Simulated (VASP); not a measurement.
# RbNa3 (I4/mmm) in VASP: single point with LDA

Aim: the single point of RbNa3 with LDA.

Program: VASP 6.6.1. These are calculated values, not measurements. Logs are shortened: lines on timing, memory, paths and dates and some standing lists are left out, and cuts for length are marked.

### 1 The cell of the first run

The structure is tetragonal, space group I4/mmm (No. 139). Conventional cell: a = 5.927 Å, b = 5.927 Å, c = 10.608 Å, α = 90.00°, β = 90.00°, γ = 90.00°. Rb (site symmetry 4/mmm) has 14 Na at 3.98 to 5.30 Å within 5.4 Å. Na (site symmetry -4m2) has 4 Rb at 3.98 Å and 10 Na at 3.98 to 5.30 Å within 5.4 Å. Within 5.4 Å of Na (site symmetry 4/mmm) lie 8 Na at 3.98 Å and 6 Rb at 4.19 to 5.30 Å.

### 2 Single point, LDA (strained)

Input file INCAR:

```
SYSTEM = RbNa3
PREC = Accurate
ENCUT = 520
EDIFF = 1E-6
ISMEAR = 0
SIGMA = 0.1
LREAL = .FALSE.
LASPH = .TRUE.
NELM = 100
ALGO = Normal
ISIF = 2
LWAVE = .FALSE.
LCHARG = .TRUE.
LELF = .TRUE.
LVHAR = .TRUE.
NBANDS = 23
```

Input file KPOINTS:

```
Automatic mesh
0
G
  10 10 10
  0 0 0
```

Input file POSCAR:

```
RbNa3
1.0
   -2.9633984333      2.9633984333      5.3040288710
    2.9633984333     -2.9633984333      5.3040288710
    2.9633984333      2.9633984333     -5.3040288710
Rb Na
1 3
Direct
    0.0000000000      0.0000000000      0.0000000000
    0.7500000000      0.2500000000      0.5000000000
    0.2500000000      0.7500000000      0.5000000000
    0.5000000000      0.5000000000      0.0000000000
```

Potentials or basis: VASP PAW LDA potentials, release 64 (Rb_sv, Na_pv).

Command:

```
$ cat potpaw_LDA.64/Rb_sv/POTCAR potpaw_LDA.64/Na_pv/POTCAR > POTCAR
$ mpirun -np 1 vasp_std > vasp.out
```

OUTCAR:

```text
SYSTEM = RbNa3
   PREC = Accurate
   ENCUT = 520
   EDIFF = 1E-6
   ISMEAR = 0
   LREAL = .FALSE.
   LASPH = .TRUE.
   NELM = 100
   ISIF = 2

 ion  position               nearest neighbor table
   1  0.000  0.000  0.000-   2 3.98   3 3.98   2 3.98   3 3.98   2 3.98   3 3.98   2 3.98   3 3.98
                             4 4.19   4 4.19   4 4.19   4 4.19
   2  0.750  0.250  0.500-   1 3.98   1 3.98   1 3.98   1 3.98
   3  0.250  0.750  0.500-   1 3.98   1 3.98   1 3.98   1 3.98
   4  0.500  0.500  0.000-   1 4.19   1 4.19   1 4.19   1 4.19

  LATTYP: Found a body centered tetragonal cell.
 ALAT       =     5.9267968666
 C/A-ratio  =     1.7898466880

  Lattice vectors:

 A1 = (  -2.9633984333,   2.9633984333,   5.3040288710)
 A2 = (   2.9633984333,  -2.9633984333,   5.3040288710)
 A3 = (   2.9633984333,   2.9633984333,  -5.3040288710)

Analysis of symmetry for initial positions (statically):
=====================================================================
 Subroutine PRICEL returns:
 Original cell was already a primitive cell.

 Routine SETGRP: Setting up the symmetry group for a
 body centered tetragonal supercell.

 Subroutine GETGRP returns: Found 16 space group operations
 (whereof 16 operations were pure point group operations)
 out of a pool of 16 trial point group operations.

The static configuration has the point symmetry D_4h.

Analysis of symmetry for dynamics (positions and initial velocities):
=====================================================================
 Subroutine PRICEL returns:
 Original cell was already a primitive cell.

 Routine SETGRP: Setting up the symmetry group for a
 body centered tetragonal supercell.

 Subroutine GETGRP returns: Found 16 space group operations
 (whereof 16 operations were pure point group operations)
 out of a pool of 16 trial point group operations.

The dynamic configuration has the point symmetry D_4h.

 Subroutine INISYM returns: Found 16 space group operations
 (whereof 16 operations are pure point group operations),
 and found     1 'primitive' translations

----------------------------------------------------------------------------------------

                                     Primitive cell

  volume of cell :     186.3142

  direct lattice vectors                    reciprocal lattice vectors
    -2.963398433  2.963398433  5.304028871     0.000000000  0.168725202  0.094267963
     2.963398433 -2.963398433  5.304028871     0.168725202  0.000000000  0.094267963
     2.963398433  2.963398433 -5.304028871     0.168725202  0.168725202  0.000000000

  length of vectors
     6.759895178  6.759895178  6.759895178     0.193273492  0.193273492  0.238613469

  position of ions in fractional coordinates (direct lattice)
     0.000000000  0.000000000  0.000000000
     0.750000000  0.250000000  0.500000000
     0.250000000  0.750000000  0.500000000
     0.500000000  0.500000000  0.000000000

  ion indices of the primitive-cell ions
   primitive index   ion index
                 1           1
                 2           2
                 3           3
                 4           4

----------------------------------------------------------------------------------------

 KPOINTS: Automatic mesh

Automatic generation of k-mesh.
 Grid dimensions read from file:
 generate k-points for:   10   10   10

 Generating k-lattice:

  Cartesian coordinates                     Fractional coordinates (reciprocal lattice)
     0.000000000  0.016872520  0.009426796     0.100000000  0.000000000 -0.000000000
     0.016872520  0.000000000  0.009426796     0.000000000  0.100000000 -0.000000000
     0.016872520  0.016872520  0.000000000     0.000000000  0.000000000  0.100000000

  Length of vectors
     0.019327349  0.019327349  0.023861347

  Shift w.r.t. Gamma in fractional coordinates (k-lattice)
     0.000000000  0.000000000  0.000000000

 Subroutine IBZKPT returns following result:
 ===========================================

 Found    102 irreducible k-points:

 Following reciprocal coordinates:
            Coordinates               Weight
  0.000000  0.000000  0.000000      1.000000
  0.100000 -0.000000  0.000000      8.000000
  0.200000 -0.000000  0.000000      8.000000
  0.300000 -0.000000  0.000000      8.000000
  0.400000 -0.000000  0.000000      8.000000
  0.500000 -0.000000  0.000000      4.000000
[... 16 lines left out ...]
  0.300000  0.300000  0.000000      8.000000
  0.400000  0.300000  0.000000     16.000000
 [... further k-points ...]
   k-points           NKPTS =    102   k-points in BZ     NKDIM =    102   number of bands    NBANDS=     23
   number of dos      NEDOS =    301   number of ions     NIONS =      4
   total plane-waves  NPLWV = 125000
   dimension x,y,z NGX =    50 NGY =   50 NGZ =   50
   dimension x,y,z NGXF=   100 NGYF=  100 NGZF=  100
   ions per type =               1   3
   NGX,Y,Z   is equivalent  to a cutoff of  12.30, 12.30, 12.30 a.u.
   NGXF,Y,Z  is equivalent  to a cutoff of  24.59, 24.59, 24.59 a.u.
 SYSTEM =  RbNa3
   PREC   = accura    normal or accurate (medium, high low for compatibility)
   ISTART =      0    job   : 0-new  1-cont  2-samecut
   ICHARG =      2    charge: 1-file 2-atom 10-const
   ISPIN  =      1    spin polarized calculation?
   LNONCOLLINEAR =      F non collinear calculations
   LSORBIT =      F    spin-orbit coupling
   LASPH  =      T    aspherical Exc in radial PAW
   ENCUT  =  520.0 eV  38.22 Ry    6.18 a.u.  12.57 12.57 12.57*2*pi/ulx,y,z
   NELM   =    100;   NELMIN=  2; NELMDL= -5     # of ELM steps
   EDIFF  = 0.1E-05   stopping-criterion for ELM
   LREAL  =      F    real-space projection
   EDIFFG = 0.1E-04   stopping-criterion for IOM
   NSW    =      0    number of steps for IOM
   IBRION =     -1    ionic relax: 0-MD 1-quasi-New 2-CG
   NFREE  =      0    steps in history (QN), initial steepest desc. (CG)
   ISIF   =      2    stress and relaxation
   ISYM   =      2    0-nonsym 1-usesym 2-fastsym
   POTIM  = 0.5000    time-step for ionic-motion
   TEBEG  =    0.0;   TEEND  =   0.0 temperature during run
   PSTRESS=    0.0 pullay stress
   NELECT =      30.0000    total number of electrons
   NUPDOWN=      -1.0000    fix difference up-down
   EMIN   =  10.00;   EMAX   =-10.00  energy-range for DOS
   EFERMI =   0.00;   METHOD = LEGACY
   ISMEAR =     0;   SIGMA  =   0.10  broadening in eV -4-tet -1-fermi 0-gaus
   EFERMI_NEDOS =   21; number of points for ismear=-14 and -15
   IALGO  =     38    algorithm
   IMIX   =      4    mixing-type and parameters
     AMIX     =   0.40;   BMIX     =  1.00
     AMIX_MAG =   1.60;   BMIX_MAG =  1.00
  volume/ion in A,a.u.               =      46.58       314.33
  Fermi-wavevector in a.u.,A,eV,Ry     =   0.890635  1.683057 10.792567  0.793231
  Thomas-Fermi vector in A             =   2.012352
   LORBIT       =      0    0 simple, 1 ext, 2 COOP (PROOUT), +10 PAW based schemes
   GGA     = CA    functional components
   LHFCALC =     F    Hartree Fock is set to
   AEXX    =    0.0000 exact exchange contribution
   IVDW    =     0    specifies the selected vdW correction
   LEPSILON=     F    determine dielectric tensor
   LRPA    =     F    only Hartree local field effects (RPA)
 non-spin polarized calculation
 Gauss-broadening in eV      SIGMA  =   0.10
  energy-cutoff  :      520.00
  volume of cell :      186.31
 maximum number of plane-waves:      5052
   NGX = 25   NGY = 25   NGZ = 25

 number of electron      30.0000006 magnetization

 Free energy of the ion-electron system (eV)
  ---------------------------------------------------
  ext. energy  EPLUGINS =         0.00000000
  ---------------------------------------------------
  free energy    TOTEN  =        -5.23908269 eV

  energy without entropy =       -5.22672423  energy(sigma->0) =       -5.23290346

 E-fermi :   0.1167     XC(G=0):  -6.5305

 val. band max:        0.0943505109   @ k =  -0.3000   0.5000   0.1000
 cond. band min:       0.1187872771   @ k =  -0.3000  -0.3000   0.1000
 fundamental gap:      0.0244367662
 Fermi energy:         0.1166692877

 k-point     1 :       0.0000    0.0000    0.0000
  band No.  band energies     occupation
      1     -28.2394      2.00000
      2     -25.0199      2.00000
      3     -25.0189      2.00000
      4     -25.0109      2.00000
      5     -25.0109      2.00000
      6     -25.0062      2.00000
[... 15 lines left out ...]
     22       3.1719      0.00000
     23       3.5514      0.00000

 k-point     2 :       0.1000   -0.0000    0.0000
  band No.  band energies     occupation
      1     -28.2394      2.00000
      2     -25.0198      2.00000
      3     -25.0189      2.00000
      4     -25.0108      2.00000
      5     -25.0108      2.00000
      6     -25.0063      2.00000
[... 15 lines left out ...]
     22       3.4528      0.00000
     23       3.6086      0.00000

 k-point     3 :       0.2000   -0.0000    0.0000
  band No.  band energies     occupation
      1     -28.2393      2.00000
      2     -25.0197      2.00000
      3     -25.0190      2.00000
      4     -25.0105      2.00000
      5     -25.0105      2.00000
      6     -25.0066      2.00000
[... 15 lines left out ...]
     22       3.5535      0.00000
     23       3.9298      0.00000

 k-point     4 :       0.3000   -0.0000    0.0000
  band No.  band energies     occupation
      1     -28.2393      2.00000
      2     -25.0196      2.00000
      3     -25.0191      2.00000
      4     -25.0100      2.00000
      5     -25.0099      2.00000
      6     -25.0072      2.00000
[... 15 lines left out ...]
     22       3.8993      0.00000
     23       3.9132      0.00000

 k-point     5 :       0.4000   -0.0000    0.0000
  band No.  band energies     occupation
      1     -28.2393      2.00000
      2     -25.0195      2.00000
      3     -25.0192      2.00000
      4     -25.0094      2.00000
      5     -25.0093      2.00000
      6     -25.0078      2.00000
[... 434 lines left out ...]
 k-point    22 :      -0.2000    0.2000    0.0000
  band No.  band energies     occupation
      1     -28.2393      2.00000
      2     -25.0196      2.00000
      3     -25.0192      2.00000
      4     -25.0112      2.00000
      5     -25.0091      2.00000
      6     -25.0080      2.00000
[... 15 lines left out ...]
     22       3.9518      0.00000
     23       4.0153      0.00000

 k-point    23 :       0.3000    0.3000    0.0000
  band No.  band energies     occupation
      1     -28.2392      2.00000
      2     -25.0196      2.00000
      3     -25.0191      2.00000
      4     -25.0113      2.00000
      5     -25.0097      2.00000
      6     -25.0075      2.00000
[... 15 lines left out ...]
     22       4.1066      0.00000
     23       4.4812      0.00000

 k-point    24 :       0.4000    0.3000    0.0000
  band No.  band energies     occupation
      1     -28.2392      2.00000
      2     -25.0196      2.00000
      3     -25.0191      2.00000
      4     -25.0112      2.00000
      5     -25.0105      2.00000
      6     -25.0068      2.00000
[... 15 lines left out ...]
     22       4.2714      0.00000
     23       4.7474      0.00000

 [... further k-points ...]
[... 5 lines left out ...]
  --------------------------------------------------------------------------------------
  -------------------------------------------------------------------------------------
  Total       -0.5243388     -0.5243388     -0.5441227      0.0000000      0.0000000      0.0000000
  in kB       -4.5089627     -4.5089627     -4.6790907      0.0000000      0.0000000      0.0000000
  external PRESSURE =      -4.5656720 kB  Pullay stress =       0.0000000 kB

 VOLUME and BASIS-vectors are now :
 -----------------------------------------------------------------------------
  energy-cutoff  :      520.00
  volume of cell :      186.31
      direct lattice vectors                 reciprocal lattice vectors
    -2.963398433  2.963398433  5.304028871     0.000000000  0.168725202  0.094267963
     2.963398433 -2.963398433  5.304028871     0.168725202  0.000000000  0.094267963
     2.963398433  2.963398433 -5.304028871     0.168725202  0.168725202  0.000000000

 POSITION                                       TOTAL-FORCE (eV/Angst)
 -----------------------------------------------------------------------------------
      0.00000      0.00000      0.00000         0.000000      0.000000      0.000000
      0.00000      2.96340      2.65201        -0.000000      0.000000      0.000000
      2.96340      0.00000      2.65201         0.000000     -0.000000     -0.000000
      0.00000      0.00000      5.30403         0.000000      0.000000      0.000000
 -----------------------------------------------------------------------------------
    total drift:                               -0.000000      0.000000     -0.000000

  FREE ENERGIE OF THE ION-ELECTRON SYSTEM (eV)
  ---------------------------------------------------
  free  energy   TOTEN  =        -5.2390826933 eV

  energy  without entropy=       -5.2267242264  energy(sigma->0) =       -5.23290346
```

Run time: 5.1 min. Hardware: 1 thread of AMD EPYC 7R13 (Zen 3), shared host; peak memory 0.49 GiB.

Results:

```
Free energy            : -5.2391 eV
Pressure               : -0.5 GPa
Band gap on the k mesh : zero (bands 15 and 16 overlap by 2.23 eV)
```

Caveat: the cell differs from its parent crystal (strained).

The gap in the log of VASP goes by the Fermi energy; the results here count the filled bands.